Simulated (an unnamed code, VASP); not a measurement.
**Cu2O (Cuprite) in two plane-wave programs**

Wanted: the spread between two codes on one cell, functional and k mesh. The cell comes out of the VASP series on this material, whose earlier steps may have relaxed, scaled or displaced it; both programs get it as it stands.

Main program and level: unnamed code; plane waves, with VASP 6.6.1 beside it; relaxation of cell and atoms at PBEsol, band structure at PBEsol and single point at PBEsol.

### 1. The starting structure

Symmetry: Pn-3m, No. 224, cubic system. Conventional cell: a = 4.232 Å, b = 4.232 Å, c = 4.232 Å, α = 90.00°, β = 90.00°, γ = 90.00°. Cu has 2 O at 1.83 Å nearest. Nearest to O lie 4 Cu at 1.83 Å. Farther neighbours and most contacts between anions are not listed.

### 2. VASP: relaxation of cell and atoms, PBEsol

The relaxed volume is the usual yardstick between codes: its relative difference is about their pressure difference at one cell divided by the bulk modulus.

Lines of VASP's logs that name or quote its potential files are left out.

Contents of INCAR:

```
SYSTEM = Cu2O
PREC = Accurate
ENCUT = 520
EDIFF = 1E-06
NELM = 100
ISMEAR = 0
SIGMA = 0.05
LREAL = .FALSE.
ALGO = Normal
GGA = PS
NBANDS = 34
LASPH = .TRUE.
LORBIT = 11
LWAVE = .FALSE.
LCHARG = .FALSE.
KPAR = 4
IBRION = 2
NSW = 60
ISIF = 3
EDIFFG = -0.01
```

Contents of POSCAR:

```
Cu2O
1.0
    4.2323836902      0.0000000000      0.0000000000
    0.0000000000      4.2323836902      0.0000000000
    0.0000000000      0.0000000000      4.2323836902
Cu O
4 2
Direct
    0.2500000000      0.2500000000      0.2500000000
    0.2500000000      0.7500000000      0.7500000000
    0.7500000000      0.7500000000      0.2500000000
    0.7500000000      0.2500000000      0.7500000000
    0.0000000000      0.0000000000      0.0000000000
    0.5000000000      0.5000000000      0.5000000000
```

Contents of KPOINTS:

```
Automatic mesh
0
Gamma
6 6 6
0 0 0
```

Potentials, in the order of the species: Cu and O (PBE family, release 64).

On the command line:

```console
$ mpirun -np 4 vasp_std
```

Numbers of over 12 decimals in the logs are rounded to 6 here.

Output:

```text
[banner, memory and clock lines left out]
running    4 mpi-ranks, on    1 nodes
 distrk:  each k-point on    1 cores,    4 groups
 distr:  one band on    1 cores,    1 groups

 POSCAR found type information on POSCAR CuO
 POSCAR found :  2 types and       6 ions
|                                                                             |
|               ----> ADVICE to this user running VASP <----                  |
|                                                                             |
|     You enforced a specific xc type in the INCAR file but a different       |
|     [... a line on the potential file left out ...]
|     I HOPE YOU KNOW WHAT YOU ARE DOING!                                     |
|                                                                             |

 LDA part: xc-table for (Slater+PW92), standard interpolation
 POSCAR, INCAR and KPOINTS ok, starting setup
 FFT: planning ... GRIDC
 FFT: planning ... GRID_SOFT
 FFT: planning ... GRID
 WAVECAR not read
 entering main loop
       N       E                     dE             d eps       ncg     rms          rms(c)
DAV:   1     0.529799644765E+03    0.52980E+03   -0.25303E+04  1360   0.259E+03
DAV:   2     0.560457695238E+02   -0.47375E+03   -0.45913E+03  1368   0.473E+02
DAV:   3    -0.305055673829E+02   -0.86551E+02   -0.83546E+02  1896   0.227E+02
DAV:   4    -0.362346530528E+02   -0.57291E+01   -0.56431E+01  2100   0.651E+01
DAV:   5    -0.362965726814E+02   -0.61920E-01   -0.61781E-01  1900   0.852E+00    0.194E+01
DAV:   6    -0.338014762393E+02    0.24951E+01   -0.69803E+01  1760   0.159E+02    0.133E+01
DAV:   7    -0.298995718218E+02    0.39019E+01   -0.16579E+01  1758   0.100E+02    0.326E+00
DAV:   8    -0.300055491323E+02   -0.10598E+00   -0.21149E+00  1862   0.948E+00    0.160E+00
DAV:   9    -0.299780870602E+02    0.27462E-01   -0.12418E-01  1940   0.469E+00    0.834E-01
DAV:  10    -0.299672258333E+02    0.10861E-01   -0.63816E-02  1894   0.464E+00    0.278E-01
DAV:  11    -0.299658833025E+02    0.13425E-02   -0.70330E-03  2084   0.109E+00    0.532E-02
DAV:  12    -0.299658703196E+02    0.12983E-04   -0.72562E-04  1708   0.272E-01    0.313E-02
DAV:  13    -0.299658678557E+02    0.24639E-05   -0.21641E-04  1808   0.220E-01    0.150E-02
DAV:  14    -0.299658644818E+02    0.33739E-05   -0.21920E-05  1812   0.101E-01    0.454E-03
DAV:  15    -0.299658642186E+02    0.26320E-06   -0.70251E-07   794   0.159E-02
   1 F= -.29965864E+02 E0= -.29965864E+02  d E =-.299659E+02
 curvature:   0.00 expect dE= 0.000E+00 dE for cont linesearch  0.000E+00
 trial: gam= 0.00000 g(F)=  0.525E-56 g(S)=  0.244E-04 ort = 0.000E+00 (trialstep = 0.100E+01)
 search vector abs. value=  0.244E-04
 reached required accuracy - stopping structural energy minimisation
```

OUTCAR, selected parts (step 2):

```text
ion  position               nearest neighbor table
   1  0.250  0.250  0.250-   5 1.83   6 1.83
   2  0.250  0.750  0.750-   5 1.83   6 1.83
   3  0.750  0.750  0.250-   5 1.83   6 1.83
   4  0.750  0.250  0.750-   5 1.83   6 1.83
   5  0.000  0.000  0.000-   1 1.83   2 1.83   3 1.83   4 1.83
   6  0.500  0.500  0.500-   1 1.83   2 1.83   3 1.83   4 1.83

  LATTYP: Found a simple cubic cell.
 ALAT       =     4.2323836902

 Subroutine GETGRP returns: Found 48 space group operations
 (whereof 24 operations were pure point group operations)

The static configuration has the point symmetry T_d .
 The point group associated with its full space group is O_h .

 Found     20 irreducible k-points:

   k-points           NKPTS =     20   k-points in BZ     NKDIM =     20   number of bands    NBANDS=     34

   dimension x,y,z NGX =    32 NGY =   32 NGZ =   32
   dimension x,y,z NGXF=    64 NGYF=   64 NGZF=   64

   ENCUT  =  520.0 eV  38.22 Ry    6.18 a.u.   7.87  7.87  7.87*2*pi/ulx,y,z

   NELECT =      56.0000    total number of electrons

 k-points in reciprocal lattice and weights: Automatic mesh
   0.00000000  0.00000000  0.00000000       0.005
   0.16666667  0.00000000  0.00000000       0.028
   0.33333333  0.00000000  0.00000000       0.028
   0.50000000  0.00000000  0.00000000       0.014
   0.16666667  0.16666667  0.00000000       0.056
   0.33333333  0.16666667  0.00000000       0.111
   0.50000000  0.16666667  0.00000000       0.056
   0.33333333  0.33333333  0.00000000       0.056
   0.50000000  0.33333333  0.00000000       0.056
[...]
0.50000000  0.50000000  0.33333333       0.028
   0.50000000  0.50000000  0.50000000       0.005

 average (electrostatic) potential at core
       1 -65.7624       2 -65.7624       3 -65.7624       4 -65.7624       5 -71.8841
       6 -71.8841

 E-fermi :   5.0477

 k-point     1 :       0.0000    0.0000    0.0000
  band No.  band energies     occupation
    ...
     24       3.2161      2.00000
     25       3.2161      2.00000
     26       4.8286      2.00000
     27       4.8286      2.00000
     28       4.8286      2.00000
     29       5.3783      0.00000
     30       5.9426      0.00000
     31       5.9426      0.00000
     32      12.8502      0.00000
     33      12.8502      0.00000
    ...

 k-point     2 :       0.1667    0.0000    0.0000
  band No.  band energies     occupation
    ...
     24       3.1929      2.00000
     25       3.1929      2.00000
     26       3.9141      2.00000
     27       4.7576      2.00000
     28       4.7576      2.00000
     29       5.6217      0.00000
     30       6.3943      0.00000
     31       6.9230      0.00000
     32      12.3552      0.00000
     33      12.7137      0.00000
    ...

 k-point     3 :       0.3333    0.0000    0.0000
  band No.  band energies     occupation
    ...
     24       3.1148      2.00000
     25       3.3835      2.00000
     26       3.3835      2.00000
     27       4.5666      2.00000
     28       4.5666      2.00000
     29       6.2823      0.00000
     30       7.4997      0.00000
     31       7.5807      0.00000
     32      10.8146      0.00000
     33      12.4466      0.00000
    ...

  Total       -0.0318224     -0.0318224     -0.0318224     -0.0000000     -0.0000000     -0.0000000
  in kB       -0.6724946     -0.6724946     -0.6724946     -0.0000000     -0.0000000     -0.0000000
  external PRESSURE =      -0.6724946 kB  Pullay stress =       0.0000000 kB

  energy-cutoff  :      520.00
  volume of cell :       75.81
      direct lattice vectors                 reciprocal lattice vectors
     4.232383690  0.000000000  0.000000000     0.236273475  0.000000000  0.000000000
     0.000000000  4.232383690  0.000000000     0.000000000  0.236273475  0.000000000
     0.000000000  0.000000000  4.232383690     0.000000000  0.000000000  0.236273475

 POSITION                                       TOTAL-FORCE (eV/Angst)
 -----------------------------------------------------------------------------------
      1.05810      1.05810      1.05810        -0.000000      0.000000      0.000000
      1.05810      3.17429      3.17429         0.000000     -0.000000     -0.000000
      3.17429      3.17429      1.05810        -0.000000      0.000000     -0.000000
      3.17429      1.05810      3.17429         0.000000     -0.000000     -0.000000
      0.00000      0.00000      0.00000        -0.000000     -0.000000      0.000000
      2.11619      2.11619      2.11619        -0.000000     -0.000000      0.000000
 -----------------------------------------------------------------------------------
    total drift:                               -0.000000      0.000000      0.000000

  FREE ENERGIE OF THE ION-ELECTRON SYSTEM (eV)
  ---------------------------------------------------
  free  energy   TOTEN  =       -29.9658642186 eV

  energy  without entropy=      -29.9658642186  energy(sigma->0) =      -29.96586422

 reached required accuracy - stopping structural energy minimisation

 total charge
# of ion       s       p       d       tot
------------------------------------------
    1        0.435   0.344   9.223  10.003
    2        0.435   0.344   9.223  10.003
    3        0.435   0.344   9.223  10.003
    4        0.435   0.344   9.223  10.003
    5        1.539   3.478   0.000   5.016
    6        1.539   3.478   0.000   5.016
--------------------------------------------------
tot          4.818   8.332  36.894  50.044

[... 3 further parts left out ...]
```

CONTCAR:

```
Cu2O
   1.00000000000000
     4.2323836901999998    0.0000000000000000    0.0000000000000000
     0.0000000000000000    4.2323836901999998    0.0000000000000000
     0.0000000000000000    0.0000000000000000    4.2323836901999998
  Cu              O
     4     2
Direct
     0.2500000000000000    0.2500000000000000    0.2500000000000000
     0.2500000000000000    0.7500000000000000    0.7500000000000000
     0.7500000000000000    0.7500000000000000    0.2500000000000000
     0.7500000000000000    0.2500000000000000    0.7500000000000000
     0.0000000000000000    0.0000000000000000    0.0000000000000000
     0.5000000000000000    0.5000000000000000    0.5000000000000000
```

This run has no spin polarisation, although Cu can carry a moment. The run keeps the 48 symmetry operations of its start, so it cannot find a distortion of lower symmetry.

### 3. The unnamed code: relaxation of cell and atoms, PBEsol

The unnamed code runs on its default PAW (the set named soft_2) files.

The same cell, functional, mesh and smearing now go to the unnamed code, which takes its cutoff from its data sets.

Contents of input.yaml:

```yaml
crystal:
  lattice:
    - [4.2323836902, 0.0, 0.0]
    - [0.0, 4.2323836902, 0.0]
    - [0.0, 0.0, 4.2323836902]
  atoms:
    - { symbol: Cu, position: [0.25, 0.25, 0.25] }
    - { symbol: Cu, position: [0.25, 0.75, 0.75] }
    - { symbol: Cu, position: [0.75, 0.75, 0.25] }
    - { symbol: Cu, position: [0.75, 0.25, 0.75] }
    - { symbol: O, position: [0.0, 0.0, 0.0] }
    - { symbol: O, position: [0.5, 0.5, 0.5] }
hamiltonian:
  xc: pbesol
  pseudopotentials: { kind: paw }
kpoints:
  mp_grid: { grid: [6, 6, 6] }
scf:
  occupations: { method: gaussian, width: 0.05 }
relax:
  f_tol: 0.01
  max_steps: 60
  cell: { stress_tol: 0.05 }
output:
  forces: true
  stress: true
```

On the command line:

```console
$ dft run input.yaml --threads 4 --pin off --max-ram 9216MiB --backend cpu --events-out ev --progress --plain --runs-dir out
```

Output:

```text
Engine: dft, x86_64-unknown-linux-gnu
Pseudopotentials: kind: paw
Pseudopotential: Cu, paw, valence charge 19, recommended cutoff 420 eV (normal), Cu.paw
Pseudopotential: O, paw, valence charge 6, recommended cutoff 420 eV (normal), O.paw
Functional definition: PBEsol
  exchange = pbesol_x
  correlation = pbesol_c
Crystal: 6 atoms, lattice volume = 75.815 Å³
Basis set: ecut = 420 eV, 1503 PW (Γ), exchange–correlation on 60×60×60 points (8 copies of the dense FFT grid, shifted against one another)
Bands: 53, of which v1, the nominal top of the filled ones, is band 44 counted from 1 (43 counted from 0)
Symmetry: 48 space group operations
Space group: Pn-3m (ITA 224), of the structure as read, at distance tolerance 4.2e-5 Å
k-points: 20 of 216
Non-local potential: Cu, projectors of the file, l = 0: 3, l = 1: 2, l = 2: 3, l = 3: 1
Non-local potential: O, projectors of the file, l = 0: 2, l = 1: 2, l = 2: 1
PAW form: soft (Blöchl's): semilocal exchange-correlation on the pseudo side does not see the compensation charge
PAW frozen core: Cu, regenerated for the run's functional, and the local potential with it (the file was generated under x = pbe(κ = 0.804, μ = 0.219515), c = pbe(β = 0.066725))
PAW frozen core: O, regenerated for the run's functional, and the local potential with it (the file was generated under x = pbe(κ = 0.804, μ = 0.219515), c = pbe(β = 0.066725))
PAW one-centre angular grid: Cu, 590 points (default); XC on 64 Gauss nodes
PAW one-centre angular grid: O, 110 points (default); XC on 64 Gauss nodes
Initial density: superposition of atomic densities (neutral atoms: chi_scale 0, normalization atom), corrected by the library's trained network
Initial wavefunctions: pseudopotential atomic-orbital guess
Functional: x = pbesol(κ = 0.804, μ = 0.123457), c = pbesol(β = 0.046)
SCF iter   1: F=—  HF=-27473.990763 eV  |F-HF|=—  |Δ(HF+E_count)|=         —  Δρ=2.00e-2  dr2=1.99e-1  ethr=1.77e-3  ⟨swp⟩=6.1  Hψ=3846  notcnv=0  defer=1
preconditioner: auto → Resta (q_TF=auto, 2.797 Å⁻¹)  ε∞=11.1  [insulator: Δε(μ)=0.538 eV  Ē_g=10.021 eV  σ=0.050 eV  W_gap=1.00  n_scr=26 (ndim 8)  ℏωp=31.9 eV  f_vac=0.020  D(μ)=0.00/eV (n_scr^D=0)  ε∞_Penn≈11.1]
SCF iter   2: F=—  HF=-27473.957889 eV  |F-HF|=—  |Δ(HF+E_count)|=   3.29e-2  Δρ=9.74e-3  dr2=3.72e-2  ethr=2.26e-4  ⟨swp⟩=2.4  Hψ=1870  notcnv=0  defer=62
SCF iter   3: F=—  HF=-27473.943998 eV  |F-HF|=—  |Δ(HF+E_count)|=   1.39e-2  Δρ=4.07e-3  dr2=8.45e-3  ethr=4.22e-5  ⟨swp⟩=2.0  Hψ=1836  notcnv=0  defer=62
SCF iter   4: F=—  HF=-27473.942665 eV  |F-HF|=—  |Δ(HF+E_count)|=   1.33e-3  Δρ=1.44e-3  dr2=1.35e-3  ethr=9.61e-6  ⟨swp⟩=1.6  Hψ=1080  notcnv=0  defer=62
SCF iter   5: F=—  HF=-27473.942471 eV  |F-HF|=—  |Δ(HF+E_count)|=   1.94e-4  Δρ=4.20e-4  dr2=7.56e-5  ethr=1.53e-6  ⟨swp⟩=2.1  Hψ=1334  notcnv=0  defer=62
SCF iter   6: F=—  HF=-27473.942397 eV  |F-HF|=—  |Δ(HF+E_count)|=   7.40e-5  Δρ=1.42e-4  dr2=1.10e-5  ethr=8.59e-8  ⟨swp⟩=2.1  Hψ=1516  notcnv=0  defer=62
SCF iter   7: F=—  HF=-27473.942396 eV  |F-HF|=—  |Δ(HF+E_count)|=   9.37e-7  Δρ=5.10e-5  dr2=1.48e-6  ethr=1.25e-8  ⟨swp⟩=1.3  Hψ=1084  notcnv=0  defer=62
SCF iter   8: F=-27473.942396 eV  HF=-27473.942396 eV  |F-HF|=8.70e-9  |Δ(HF+E_count)|=   1.27e-7  Δρ=4.90e-6  dr2=1.63e-8  ethr=1.14e-10  ⟨swp⟩=3.0  Hψ=3907  notcnv=0
SCF 1 converged in 8 iterations: F = -27473.942396 eV  dr2 = 1.63e-8
  greatest PAW one-centre occupation: 1.000 electrons in one spin orbital (limit 2), on the Cu atom at site 3 (counted from 0), in its partial waves of l = 0
relax step   1: F+E_penalty+E_count = -27473.94239620 eV  Δ(F+E_penalty+E_count) = +0.000e0 eV  max|allowed force component| = 4.626e-18 eV/Å  Δτ_max = 0.0000 Å  P = -0.891 GPa  Ω = 75.815 Å³  (8 SCF iters, dr2 threshold 1.00e-7 eV, accepted)
[...]
relax step   2: F+E_penalty+E_count = -27473.94405274 eV  Δ(F+E_penalty+E_count) = -1.657e-3 eV  max|allowed force component| = 2.429e-17 eV/Å  Δτ_max = 0.0000 Å  P = -0.466 GPa  Ω = 75.572 Å³  energy of the carried Pulay correction = +6.247e-4 eV  (5 SCF iters, dr2 threshold 6.00e-7 eV, accepted)
[...]
relax step   3: F+E_penalty+E_count = -27473.94512311 eV  Δ(F+E_penalty+E_count) = -1.070e-3 eV  max|allowed force component| = 2.159e-17 eV/Å  Δτ_max = 0.0000 Å  P = +0.001 GPa  Ω = 75.307 Å³  energy of the carried Pulay correction = +1.307e-3 eV  (6 SCF iters, dr2 threshold 5.42e-7 eV, accepted)
[...]
relax step   4: F+E_penalty+E_count = -27473.94394307 eV  Δ(F+E_penalty+E_count) = +1.180e-3 eV  max|allowed force component| = 2.159e-17 eV/Å  Δτ_max = 0.0000 Å  P = -0.024 GPa  Ω = 75.307 Å³  stress off target by 2.40e-2 GPa  SCF on the basis re-selected at this cell (its energy is not comparable with the rows above)  (7 SCF iters)
basis re-selected at this cell: Δ(F+E_penalty+E_count) = +1.180e-3 eV, ΔP = -0.025 GPa vs the last step (what re-selecting the basis moved, of the pressure what is left beyond the Pulay correction that the steps carried, after the strain that the cell walked since its last selection, with what the two solves' SCF thresholds leave and, on support functions, any second-order correction that the steps lacked; it is no m [...]
SCF converged after 7 iterations
Free energy (F): -27473.943943 eV
Harris-Foulkes:  -27473.943943 eV  (|F-HF|=1.46e-11)
Internal energy: -27473.943943 eV  (E = F + TS)
E sigma→0 (E₀):  -27473.943943 eV
Fermi energy:    11.574342 eV
--- Per-component energies (eV) ---
  E_band       = -1808.050778
  E_kinetic    = 1545.047586
  E_local      = -19549.406212  (includes V_loc(G=0)·N_el)
  E_nonlocal   = 1683.040997
  E_hartree    = 8521.902411
  E_xc         = -494.737189
  E_vxc        = -639.257810  (∫ρ·V_xc dr)
  E_paw        = -6822.816658  (= ΣΔE_a)
  E_vpaw       = -1891.286213  (= ΣTr[D̂ρ^β])
  E_aug_tail   = 0.005714  (compensation charges beyond the density's cutoff)
  E_ewald      = -12357.875976
  E_core_change = 0.895385  (= ΣΔE_core)
  E_smearing   = -0.000000  (= −TS)
  E_closure    = 0.000000  (closes the sum)
  Σ components = -27473.943943   (vs F -27473.943943, Δ=0.00e0)
--- Forces (eV/Å), atoms counted from 1 ---
  atom   1  Cu    -0.00000000     0.00000000     0.00000000
  atom   2  Cu    -0.00000000     0.00000000    -0.00000000
  atom   3  Cu    -0.00000000     0.00000000    -0.00000000
  atom   4  Cu     0.00000000    -0.00000000    -0.00000000
  atom   5  O     -0.00000000     0.00000000     0.00000000
  atom   6  O      0.00000000     0.00000000    -0.00000000
  max |Σ_I F_I| component: 1.16e-17 eV/Å
--- Stress (GPa, compression-positive) ---
       -0.023971       0.000000       0.000000
        0.000000      -0.023971       0.000000
        0.000000       0.000000      -0.023971
  P = ⅓ Tr σ = -0.0240 GPa (-0.240 kbar)
--- Relaxed structure (3 steps of the walk, 3 accepted, 1 SCFs on fresh bases) ---
  F+E_penalty+E_count = -27473.94394307 eV   max|allowed force component| = 2.159e-17 eV/Å   (the final SCF, on the basis selected at the relaxed cell)
  cell:  # Å, volume = 75.3066 Å³
    - [4.222902, 0, 0]
    - [0, 4.222902, 0]
    - [0, 0, 4.222902]
  atoms:
    - { symbol: Cu, position: [0.25, 0.25, 0.25] }
    - { symbol: Cu, position: [0.25, 0.750000, 0.750000] }
    - { symbol: Cu, position: [0.750000, 0.750000, 0.25] }
    - { symbol: Cu, position: [0.750000, 0.25, 0.750000] }
    - { symbol: O, position: [0, 0, 0] }
    - { symbol: O, position: [0.5, 0.5, 0.5] }
```

Elapsed: 3.5 s, on 4 threads of AMD EPYC 7B13 (Zen 3), shared host; peak memory 0.51 GiB; 12 s of CPU time.

### 4. Differences

Known differences besides the PAW data sets themselves: both relaxations stop at a tolerance, which leaves soft axes loose, and VASP keeps its plane-wave basis; the data sets hold 88 valence electrons in the unnamed code (default PAW (the set named soft_2) files) and 56 in VASP; the cutoff is 420 eV in the unnamed code and 520 eV in VASP; the unnamed code makes its cores anew for this functional, VASP keeps those of its PBE data sets; the unnamed code adds a Pulay correction to the stress that steers its cell, VASP none. Total energies have different zeros and are not compared.

Compared:

```csv
quantity,unnamed code,VASP,difference
volume (Å³),75.31,75.81,-0.67 %
"edge a after relaxation, in the typed setting (Å)",4.223,4.232,-0.22 %
```

The walks stopped with -0.02 GPa left in the unnamed code and -0.07 GPa in VASP; each walk ends within a tolerance, so the volume difference is uncertain by about these residues over the bulk modulus, most in soft cells.

(Part 1 of 2 ends here.)

[Lines on the potential files, build, host, timing and source positions are cut from VASP's logs without a mark.]

[Logs are printed without paths, hosts, clocks, repeated set-up lines and the standing remarks that a program may print on its own settings, such as how far it seeks lower states.]

[Hosts, paths, dates, database ids (printed as entryN), source tags and the programs' standing remarks are cut or masked in the printed files.]
